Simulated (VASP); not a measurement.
# CdAg (Cmmm) in VASP: settings compared, part 2 of 2

VASP 6.6.1. Earlier steps stand in the parts before.

## Step 3: Single point, PBEsol

INCAR

```
SYSTEM = CdAg
PREC = Accurate
ENCUT = 520
EDIFF = 1E-6
ISMEAR = 1
SIGMA = 0.15
LREAL = .False.
LASPH = .True.
NELM = 60
ALGO = Normal
ISIF = 2
LWAVE = .False.
LCHARG = .True.
GGA = PS
LELF = .True.
LVHAR = .True.
NBANDS = 18
```

KPOINTS

```
regular mesh
0
Gamma
  10 10 6
  0 0 0
```

POSCAR

```
CdAg
1.0
    1.6806200000     -2.3992800000      0.0000000000
    1.6806200000      2.3992800000      0.0000000000
    0.0000000000      0.0000000000      4.6933500000
Cd Ag
1 1
Direct
    0.5000000000      0.5000000000      0.5000000000
    0.0000000000      0.0000000000      0.0000000000
```

Potentials or basis: VASP PAW PBE potentials, release 64 (Cd, Ag).

Started as:

```
cat potpaw_PBE.64/Cd/POTCAR potpaw_PBE.64/Ag/POTCAR > POTCAR
mpirun -np 1 vasp_std > vasp.out
```

OUTCAR:

```text
SYSTEM = CdAg
   PREC = Accurate
   ENCUT = 520
   EDIFF = 1E-6
   ISMEAR = 1
   LREAL = .False.
   LASPH = .True.
   NELM = 60
   ISIF = 2
   GGA = PS

 ion  position               nearest neighbor table
   1  0.500  0.500  0.500-   2 2.89   2 2.89   2 2.89   2 2.89   2 3.36   2 3.36   2 3.36   2 3.36

   2  0.000  0.000  0.000-   1 2.89   1 2.89   1 2.89   1 2.89   1 3.36   1 3.36   1 3.36   1 3.36

  LATTYP: Found a base centered orthorhombic cell.
 ALAT       =     3.3612400000
 B/A-ratio  =     1.4276159989
 C/A-ratio  =     1.3963150504

  Lattice vectors:

 A1 = (   1.6806200000,  -2.3992800000,   0.0000000000)
 A2 = (   1.6806200000,   2.3992800000,   0.0000000000)
 A3 = (   0.0000000000,   0.0000000000,   4.6933500000)

Analysis of symmetry for initial positions (statically):
=====================================================================
 Subroutine PRICEL returns:
 Original cell was already a primitive cell.

 Routine SETGRP: Setting up the symmetry group for a
 base centered orthorhombic supercell.

 Subroutine GETGRP returns: Found  8 space group operations
 (whereof  8 operations were pure point group operations)
 out of a pool of  8 trial point group operations.

The static configuration has the point symmetry D_2h.

Analysis of symmetry for dynamics (positions and initial velocities):
=====================================================================
 Subroutine PRICEL returns:
 Original cell was already a primitive cell.

 Routine SETGRP: Setting up the symmetry group for a
 base centered orthorhombic supercell.

 Subroutine GETGRP returns: Found  8 space group operations
 (whereof  8 operations were pure point group operations)
 out of a pool of  8 trial point group operations.

The dynamic configuration has the point symmetry D_2h.

 Subroutine INISYM returns: Found  8 space group operations
 (whereof  8 operations are pure point group operations),
 and found     1 'primitive' translations

[... 110 lines left out ...]
   EFERMI_NEDOS =   21; number of points for ismear=-14 and -15
   IALGO  =     38    algorithm
   IMIX   =      4    mixing-type and parameters
     AMIX     =   0.40;   BMIX     =  1.00
     AMIX_MAG =   1.60;   BMIX_MAG =  1.00
  volume/ion in A,a.u.               =      18.92       127.71
  Fermi-wavevector in a.u.,A,eV,Ry     =   1.386638  2.620365 26.160791  1.922764
  Thomas-Fermi vector in A             =   2.510934
   LORBIT       =      0    0 simple, 1 ext, 2 COOP (PROOUT), +10 PAW based schemes
   GGA     = PS    functional components
   LHFCALC =     F    Hartree Fock is set to
   AEXX    =    0.0000 exact exchange contribution
   IVDW    =     0    specifies the selected vdW correction
   LEPSILON=     F    determine dielectric tensor
   LRPA    =     F    only Hartree local field effects (RPA)
 non-spin polarized calculation
 Methfessel and Paxton  Order N= 1 SIGMA  =   0.15
  energy-cutoff  :      520.00
  volume of cell :       37.85
 maximum number of plane-waves:      1043
 NGX is ok and might be reduce to    24
   NGX = 11   NGY = 11   NGZ = 17

 number of electron      23.0000000 magnetization

 Free energy of the ion-electron system (eV)
  ---------------------------------------------------
  ext. energy  EPLUGINS =         0.00000000
  ---------------------------------------------------
  free energy    TOTEN  =        -4.55102847 eV

  energy without entropy =       -4.54968621  energy(sigma->0) =       -4.55058105

 E-fermi :   5.4148     XC(G=0): -11.8826

 val. band max:        5.4056686636   @ k =   0.4000   0.2000   0.1667
 cond. band min:       5.4196057196   @ k =   0.3000   0.2000   0.3333
 fundamental gap:      0.0139370561
 Fermi energy:         5.4147817606

 k-point     1 :       0.0000    0.0000    0.0000
  band No.  band energies     occupation
      1      -4.1864      2.00000
      2      -4.1378      2.00000
      3      -3.3215      2.00000
      4      -3.2834      2.00000
      5      -3.2304      2.00000
      6      -3.0111      2.00000
[... 481 lines left out ...]
      5      -3.1778      2.00000
      6       0.3280      2.00000
[... 10 lines left out ...]
     17      13.2143      0.00000
     18      16.2893      0.00000

 [... further k-points ...]

------------------------ aborting loop because EDIFF is reached ----------------------------------------

  FORCE on cell =-STRESS in cart. coord.  units (eV):
  Direction    XX          YY          ZZ          XY          YZ          ZX
  --------------------------------------------------------------------------------------
  -------------------------------------------------------------------------------------
  Total       -0.6697241     -0.7729026     -0.6221162     -0.0000000      0.0000000      0.0000000
  in kB      -28.3493498    -32.7168832    -26.3341126     -0.0000000      0.0000000      0.0000000
  external PRESSURE =     -29.1334485 kB  Pullay stress =       0.0000000 kB

 VOLUME and BASIS-vectors are now :
 -----------------------------------------------------------------------------
  energy-cutoff  :      520.00
  volume of cell :       37.85
      direct lattice vectors                 reciprocal lattice vectors
     1.680620000 -2.399280000  0.000000000     0.297509253 -0.208395852  0.000000000
     1.680620000  2.399280000  0.000000000     0.297509253  0.208395852  0.000000000
     0.000000000  0.000000000  4.693350000     0.000000000  0.000000000  0.213067425

 POSITION                                       TOTAL-FORCE (eV/Angst)
 -----------------------------------------------------------------------------------
      1.68062      0.00000      2.34667         0.000000      0.000000      0.000000
      0.00000      0.00000      0.00000         0.000000      0.000000      0.000000
 -----------------------------------------------------------------------------------
    total drift:                                0.000000      0.000000     -0.000000

  FREE ENERGIE OF THE ION-ELECTRON SYSTEM (eV)
  ---------------------------------------------------
  free  energy   TOTEN  =        -4.5510284689 eV

  energy  without entropy=       -4.5496862100  energy(sigma->0) =       -4.55058105
```

Run time: 84 s. Hardware: 1 thread of Intel Xeon 8259CL, shared host; peak memory 0.22 GiB.

What came out:

```yaml
Free_energy: -4.5510 eV
Pressure: -2.9 GPa
Band_gap_on_the_k_mesh: zero (an odd number of electrons rules out a gap without spin polarisation)
```

Caveat: the PAW data sets were made with another functional, which shifts forces and pressure a little.

## Step 4: Single point, BLYP

INCAR

```
SYSTEM = CdAg
  PREC = Accurate
  ENCUT = 520
  EDIFF = 1E-6
  ISMEAR = 1
  SIGMA = 0.15
  LREAL = .FALSE.
  LASPH = .TRUE.
  NELM = 100
  ALGO = Normal
  ISIF = 2
  LWAVE = .FALSE.
  LCHARG = .FALSE.
  GGA = B5
  ALDAX = 1.0
  AGGAX = 1.0
  AGGAC = 1.0
  ALDAC = 0.0
  NBANDS = 18
```

KPOINTS

```
regular mesh
0
G
  10 10 6
  0 0 0
```

POSCAR is that of step 3.

Started as:

```
cat potpaw_PBE.64/Cd/POTCAR potpaw_PBE.64/Ag/POTCAR > POTCAR
mpirun -np 1 vasp_std > vasp.out
```

Run time: 98 s. Hardware: 1 thread of Intel Xeon 8259CL, shared host; peak memory 0.22 GiB.

It converged, with:

```
Free energy            : -2.0579 eV
Pressure               : 9.2 GPa
Band gap on the k mesh : zero (an odd number of electrons rules out a gap without spin polarisation)
```

Stress tensor (GPa, compression positive):
```
9.25 0.00 0.00
0.00 8.76 0.00
0.00 0.00 9.56
```

Levels at points of the mesh, in eV from the Fermi level:
| k point | band 9 | band 10 | band 11 | band 12 | band 13 | band 14 | band 15 | band 16 |
| --- | --- | --- | --- | --- | --- | --- | --- | --- |
| (0.00, 0.00, 0.00) | -4.30 | -4.21 | -4.16 | -1.17 | 1.64 | 11.37 | 11.62 | 16.57 |
| (0.50, 0.00, 0.00) | -4.35 | -3.93 | -2.49 | -1.22 | 5.23 | 5.84 | 6.12 | 6.31 |
| (0.50, 0.50, 0.00) | -4.50 | -3.43 | -1.51 | 1.07 | 4.80 | 4.88 | 5.16 | 9.03 |
| (0.00, 0.00, 0.50) | -5.07 | -4.49 | -4.34 | -4.17 | 9.61 | 10.00 | 13.48 | 13.93 |
| (0.50, 0.00, 0.50) | -4.29 | -3.77 | -1.81 | -0.81 | 0.64 | 2.10 | 10.83 | 11.79 |
| (0.50, 0.50, 0.50) | -4.53 | -3.43 | 0.99 | 0.99 | 1.97 | 2.92 | 7.08 | 8.39 |

Caveat: the cell stands under pressure; the PAW data sets were made with another functional, which shifts forces and pressure a little.

## Step 5: The runs side by side

```csv
level,potentials or basis,gap on the mesh (eV),pressure (GPa)
LDA,"VASP PAW LDA potentials, release 64 (Cd, Ag)",none,-6.5
PBEsol,"VASP PAW PBE potentials, release 64 (Cd, Ag)",none,-2.9
BLYP,"VASP PAW PBE potentials, release 64 (Cd, Ag)",none,9.2
```

Alike in all rows: task single point; no spin polarisation; cell as given; k mesh 10 × 10 × 6; cutoff (eV) 520; smearing methfessel-paxton 0.15 eV.

Caveats: the PAW data sets were made with another functional, which shifts forces and pressure a little (at least some runs); the cell stands under tension (at least some runs); the cell stands under pressure (at least some runs).

Total energies depend on the potentials used, so only differences within one code and one set of settings carry meaning.
